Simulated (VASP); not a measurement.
# BN with PBEsol: from relaxation to properties, part 3 of 3

Aim: relax BN with PBEsol, compute its properties on that cell and hold them against experiment. Left out of this account: 1 further run (relaxation: it shows nothing beyond the runs told). The start is a cell from a database of measured crystal structures.

VASP 6.6.1, plane waves and PAW; the level of theory is named at each step.

So far, gap on the k-mesh (eV): step 2 (full relaxation (PBEsol)) 4.34; step 9 (volume scan with PBEsol, volume scale 0.96) 4.39; step 18 (independent-particle dielectric function (PBEsol)) 4.23; step 19 (core-level energies (PBEsol)) 4.34; step 20 (starting orbitals for the hybrid) 4.21.

### Step 21. Band structure (HSE06)

This step: HSE06; plane waves and PAW (B, N) (VASP 6.6.1).

HSE06 mixes in a quarter of exact exchange at short range, at far higher cost; in semiconductors this cures much of the gap error, while metals seldom gain.

File INCAR:

```
SYSTEM = BN
PREC = Accurate
ENCUT = 520
EDIFF = 1E-06
NELM = 100
ISMEAR = 0
SIGMA = 0.05
LREAL = .FALSE.
ALGO = Normal
LHFCALC = .TRUE.
AEXX = 0.25
GGA = PE
HFSCREEN = 0.2
LASPH = .TRUE.
NBANDS = 14
PRECFOCK = Fast
LORBIT = 11
LWAVE = .FALSE.
LCHARG = .FALSE.
KPAR = 4
```

File POSCAR:

```
BN
1.0
    2.5055321600      0.0000000000      0.0000000000
   -1.2527660800      2.1698545005      0.0000000000
    0.0000000000      0.0000000000      6.8838829978
B N
2 2
Direct
    0.3333333333      0.6666666667      0.2500000000
    0.6666666667      0.3333333333      0.7500000000
    0.3333333333      0.6666666667      0.7500000000
    0.6666666667      0.3333333333      0.2500000000
```

File KPOINTS:

```
Automatic mesh
0
Gamma
6 6 2
0 0 0
```

File KPOINTS_OPT:

```
Line mode
6
Line-mode
Reciprocal
  0.00000000   0.00000000   0.00000000 GAMMA
  0.50000000   0.00000000   0.00000000 M

  0.50000000   0.00000000   0.00000000 M
  0.33333333   0.33333333   0.00000000 K

  0.33333333   0.33333333   0.00000000 K
  0.00000000   0.00000000   0.00000000 GAMMA

  0.00000000   0.00000000   0.00000000 GAMMA
  0.00000000   0.00000000   0.50000000 A

  0.00000000   0.00000000   0.50000000 A
  0.50000000   0.00000000   0.50000000 L

  0.50000000   0.00000000   0.50000000 L
  0.33333333   0.33333333   0.50000000 H

  0.33333333   0.33333333   0.50000000 H
  0.00000000   0.00000000   0.50000000 A

  0.50000000   0.00000000   0.50000000 L
  0.50000000   0.00000000   0.00000000 M

  0.33333333   0.33333333   0.00000000 K
  0.33333333   0.33333333   0.50000000 H
```

PAW data sets: B and N (PBE family, release 64).

The WAVECAR or CHGCAR of an earlier step is read.

Run with:

```
> mpirun -np 4 vasp_std
```

The job ended after 4.1 min (4 MPI ranks of AMD EPYC 7R43, shared host; peak memory 0.94 GiB).

The k-mesh is coarse for exact exchange; levels may shift by about 0.1 eV on a finer one.

Numbers from this step:

```
SCF cycles                        : 9
free energy (TOTEN)               : -40.86 eV
Fermi energy                      : 1.444 eV
least gap on mesh and path        : 5.640 eV
least direct gap on mesh and path : 6.073 eV
valence top at k                  : 0.3667, 0.2667, 0
```

The electronic bands at the labelled points (eV, zero at the valence-band top; v1 is the highest filled band, c1 the lowest empty one):

```csv
point,v4,v3,v2,v1,c1,c2,c3,c4
Γ,-1.59,-1.59,-1.56,-1.56,6.22,11.53,13.31,13.31
0.60 of the way,-4.09,-3.77,-3.73,-2.45,8.86,9.29,9.93,11.96
M,-4.63,-4.58,-1.45,-0.58,5.64,6.93,11.02,11.53
0.60 of the way,-6.59,-6.53,-0.79,-0.16,5.98,6.70,13.27,13.47
K,-7.97,-7.97,-0.06,-0.06,6.23,6.23,12.13,14.83
0.40 of the way,-5.26,-5.22,-3.30,-1.79,8.81,8.95,9.89,14.47
Γ,-1.59,-1.59,-1.56,-1.56,6.22,11.53,13.31,13.40
0.40 of the way,-1.59,-1.59,-1.56,-1.56,6.65,10.81,13.32,13.34
A,-1.58,-1.58,-1.58,-1.58,8.55,8.55,13.36,13.36
0.60 of the way,-3.75,-3.75,-3.33,-3.33,9.10,9.10,11.49,11.49
L,-4.60,-4.60,-1.00,-1.00,6.09,6.09,11.45,11.45
0.60 of the way,-6.56,-6.56,-0.45,-0.45,6.18,6.18,14.01,14.01
H,-7.97,-7.97,-0.01,-0.01,6.06,6.06,13.31,13.31
0.40 of the way,-5.24,-5.24,-2.59,-2.59,8.63,8.63,12.49,12.49
A,-1.58,-1.58,-1.58,-1.58,8.55,8.55,13.36,13.36
jump to L,-4.60,-4.60,-1.00,-1.00,6.09,6.09,11.45,11.45
0.40 of the way,-4.62,-4.59,-1.26,-0.75,5.78,6.53,11.26,11.53
M,-4.63,-4.58,-1.45,-0.58,5.64,6.93,11.02,11.53
jump to K,-7.97,-7.97,-0.06,-0.06,6.23,6.23,12.13,14.83
0.40 of the way,-7.97,-7.97,-0.05,-0.05,6.17,6.17,12.32,14.84
H,-7.97,-7.97,-0.01,-0.01,6.06,6.06,13.31,13.31
```

Of the projections kept (B, N), the largest for each band there; the rest of the weight can lie on other orbitals:

| point | v4 | v3 | v2 | v1 | c1 | c2 | c3 | c4 |
| --- | --- | --- | --- | --- | --- | --- | --- | --- |
| Γ | N 0.69 | N 0.69 | N 0.70 | N 0.70 | N 1.00 | N 0.99 | B 0.82 | B 0.82 |
| M | N 0.59 | N 0.59 | N 0.85 | N 0.92 | B 0.98 | B 0.76 | B 0.54 | B 0.71 |
| K | B 0.53 | B 0.53 | N 0.99 | N 0.99 | B 0.97 | B 0.97 | - | N 0.81 |
| Γ | N 0.69 | N 0.69 | N 0.70 | N 0.70 | N 1.00 | N 0.99 | B 0.82 | B 0.81 |
| A | N 0.70 | N 0.70 | N 0.70 | N 0.70 | N 0.96 | N 0.96 | B 0.82 | B 0.82 |
| L | N 0.59 | N 0.59 | N 0.88 | N 0.88 | B 0.87 | B 0.87 | B 0.67 | B 0.67 |

The gap moves by +1.46 eV against PBEsol, which ran on another mesh.

### Step 22. Bands along the symmetry lines (TB-mBJ)

This step: TB-mBJ; plane waves and PAW (B, N) (VASP 6.6.1).

Levels along the symmetry lines show where the bands peak and cross; KPOINTS_OPT computes them in the converged potential. TB-mBJ is a local potential fitted to gaps: it costs far less than a hybrid but gives no energy.

File INCAR:

```
SYSTEM = BN
PREC = Accurate
ENCUT = 520
EDIFF = 1E-06
NELM = 150
ISMEAR = 0
SIGMA = 0.05
LREAL = .FALSE.
ALGO = Normal
METAGGA = MBJ
LASPH = .TRUE.
NBANDS = 22
LORBIT = 11
LWAVE = .FALSE.
LCHARG = .FALSE.
KPAR = 4
```

POSCAR is that of step 21.

File KPOINTS:

```
Automatic mesh
0
Gamma
9 9 3
0 0 0
```

Changes to KPOINTS_OPT since step 21:

```diff
@@ -1,3 +1,3 @@
 Line mode
-6
+16
 Line-mode
```

Run with:

```
> mpirun -np 4 vasp_std
```

Elapsed: 59 s, on 4 MPI ranks; peak memory 0.56 GiB; 3.8 min of CPU time.

This functional is a potential without an energy, so its energies, forces and stress mean nothing and are not read.

Numbers from this step:

- SCF cycles: 49
- bands: 22
- irreducible k-points: 24
- Fermi energy: 2.650 eV
- least gap on mesh and path: 6.066 eV
- least direct gap on mesh and path: 6.523 eV
- valence top at k: 0.3111, 0.3111, 0
- least direct gap at k: 0.5, 0, 0

Electronic bands along the path, in eV, zero at the valence-band top; v1 is the highest filled band, c1 the lowest empty one:

```
          point     v4     v3     v2     v1    c1     c2     c3     c4
              Γ  -1.85  -1.85  -1.83  -1.83  6.52  11.58  12.38  12.38
0.53 of the way  -3.70  -3.50  -3.47  -2.34  8.58   9.92  10.64  11.30
              M  -4.51  -4.47  -1.11  -0.46  6.07   7.08  10.49  10.76
0.47 of the way  -5.69  -5.64  -0.78  -0.24  6.32   7.03  12.21  12.70
              K  -7.59  -7.59  -0.06  -0.06  6.67   6.67  12.29  14.65
0.47 of the way  -4.54  -4.51  -3.15  -1.87  9.39   9.46   9.78  13.21
              Γ  -1.85  -1.85  -1.83  -1.83  6.52  11.58  12.38  12.38
0.53 of the way  -1.84  -1.84  -1.83  -1.83  7.20  10.36  12.40  12.40
              A  -1.84  -1.84  -1.84  -1.84  8.65   8.65  12.43  12.43
0.47 of the way  -3.44  -3.44  -3.22  -3.22  9.47   9.47  11.60  11.60
              L  -4.49  -4.49  -0.77  -0.77  6.40   6.40  10.74  10.74
0.53 of the way  -5.95  -5.95  -0.42  -0.42  6.54   6.54  13.14  13.14
              H  -7.59  -7.59  -0.03  -0.03  6.53   6.53  13.40  13.40
0.47 of the way  -4.53  -4.53  -2.55  -2.55  9.16   9.16  12.34  12.34
              A  -1.84  -1.84  -1.84  -1.84  8.65   8.65  12.43  12.43
      jump to L  -4.49  -4.49  -0.77  -0.77  6.40   6.40  10.74  10.74
0.47 of the way  -4.50  -4.47  -1.00  -0.56  6.14   6.81  10.61  10.77
              M  -4.51  -4.47  -1.11  -0.46  6.07   7.08  10.49  10.76
      jump to K  -7.59  -7.59  -0.06  -0.06  6.67   6.67  12.29  14.65
0.47 of the way  -7.59  -7.59  -0.04  -0.04  6.61   6.61  12.54  14.71
              H  -7.59  -7.59  -0.03  -0.03  6.53   6.53  13.40  13.40
```

Of the projections kept (B, N), the largest for each band there; the rest of the weight can lie on other orbitals:

```csv
point,v4,v3,v2,v1,c1,c2,c3,c4
Γ,N 0.69,N 0.69,N 0.69,N 0.69,N 0.99,N 0.97,B 0.83,B 0.83
M,N 0.59,N 0.59,N 0.89,N 0.94,B 0.99,B 0.81,B 0.61,B 0.73
K,B 0.53,B 0.53,N 1.00,N 1.00,B 0.97,B 0.97,-,N 0.76
Γ,N 0.69,N 0.69,N 0.69,N 0.69,N 0.99,N 0.97,B 0.83,B 0.83
A,N 0.69,N 0.69,N 0.69,N 0.69,N 0.96,N 0.96,B 0.83,B 0.83
L,N 0.59,N 0.59,N 0.91,N 0.91,B 0.91,B 0.91,B 0.70,B 0.70
```

The gap moves by +1.89 eV against PBEsol.

### Step 23. Outcome

```json
{"relaxed volume": "9.356 Å³/atom", "relaxed conventional cell a, b, c": "2.506, 2.506, 6.884 Å; angles 90.0, 90.0, 120.0°", "space group after relaxing, within 0.02 Å": "P6_3/mmc (No. 194)", "band gap": "4.18 eV, indirect (least direct gap of that run 4.57 eV)", "gap among the points of the DOS mesh alone, an upper bound": "4.24 eV", "highest zone-centre mode": "1362 cm⁻¹", "bulk modulus from the fit": "233 GPa", "volume from the fit": "9.37 Å³/atom", "static dielectric constant from modes and Born charges, mean": "5.25", "electronic dielectric constant, mean": "3.99", "strongest peak of ε2, mean over directions": "5.65 eV", "ε1 at zero frequency, no local fields, mean": "4.18", "shallowest level of the frozen cores": "B1 1s, 171.8 eV deep", "band gap (HSE06)": "5.64 eV, indirect (least direct gap of that run 6.07 eV)", "band gap (TB-mBJ)": "6.07 eV, indirect (least direct gap of that run 6.52 eV)"}
```

With PBEsol, BN relaxes to 9.356 Å³/atom in space group P6_3/mmc (held by the symmetry of the run), has an indirect gap of 4.18 eV (5.64 eV with HSE06) and has a bulk modulus of 233 GPa at fixed shape and positions, an upper bound. Against the listed cell the volume lies +3.5 % (a +0.1 %, c +3.3 %). Dielectric tensor and Born charges (PBEsol): The principal values of the electronic dielectric tensor with local fields are 2.58, 4.70 and 4.70. Dielectric tensor and Born charges (PBEsol): Mean Born effective charge: B1 2.03, N3 -2.03 e. Band structure (HSE06): The path shows an indirect gap of 5.64 eV (valence top between M and K, conduction bottom at M). The least direct gap is 6.07 eV. Bands along the symmetry lines (TB-mBJ): The path shows an indirect gap of 6.07 eV (valence top between K and Γ, conduction bottom at M). The least direct gap is 6.52 eV. The other levels ran on the cell relaxed with PBEsol, and without spin-orbit coupling unless named. The scan held shape and positions, so its modulus is an upper bound, and a miss against the measured one is not the functional's alone. Semilocal functionals usually underestimate gaps. Modes at Γ alone can't show that the crystal is stable at other wave vectors, and the LO-TO splitting is not included. The bonds form layers, and without a dispersion term the spacing between them, and what depends on it, is unreliable. No search among competing phases was made, and a listed structure need not be the one stable at ambient conditions. All values are for a static lattice at zero temperature.

Comparison with the measured values:

| quantity | measured | PBEsol | Birch-Murnaghan fit, PBEsol |
| --- | --- | --- | --- |
| lattice constant a (Å) | 2.5069 | 2.506 (-0.1 %) | - |
| lattice constant c (Å) | 6.6706 | 6.884 (+3.2 %) | - |
| bulk modulus (GPa) | 25.6 | - | 233 (+811.1 %) |
| Raman mode, E2g interlayer shear … (cm⁻¹) | 51.78 | 32 (-37.4 %) | - |
| Raman mode, E2g intralayer … (cm⁻¹) | 1365.46 | 1362 (-0.3 %) | - |

Measured values from arxiv:2307.07533 (2023), pmc:10881384 (2024) and arxiv:2412.17195 (2024).

**Verdict.** The lattice constant a is off by -0.1 %: good agreement. The lattice constant c is off by +3.2 %: a clear miss. The bulk modulus is off by +811.1 %: a clear miss. The Raman mode is off by -37.4 %: a clear miss. The Raman mode is off by -0.3 %: good agreement. The grades are ours: good and fair within 0.7 and 1.5 % for the lattice constant a, 0.8 and 2 % for the lattice constant c, 5 and 12 % for the bulk modulus and 3 and 7 % for the Raman mode. For lattice constants, bulk modulus and Raman mode the calculation has a static lattice, without zero-point motion or thermal expansion (measured at up to 300 K).

[Lines on the potential files, build, host, timing and source positions are cut from VASP's logs without a mark.]

[Logs are printed without paths, hosts, clocks, repeated set-up lines and the standing remarks that a program may print on its own settings, such as how far it seeks lower states.]

[Hosts, paths, dates, database ids (printed as entryN), source tags and the programs' standing remarks are cut or masked in the printed files.]

[A measured line is paired with the nearest computed mode of its activity, which favours agreement.]

[In band tables of VASP the shares of atoms and orbitals are scaled to a sum of 1 inside the atoms' spheres.]
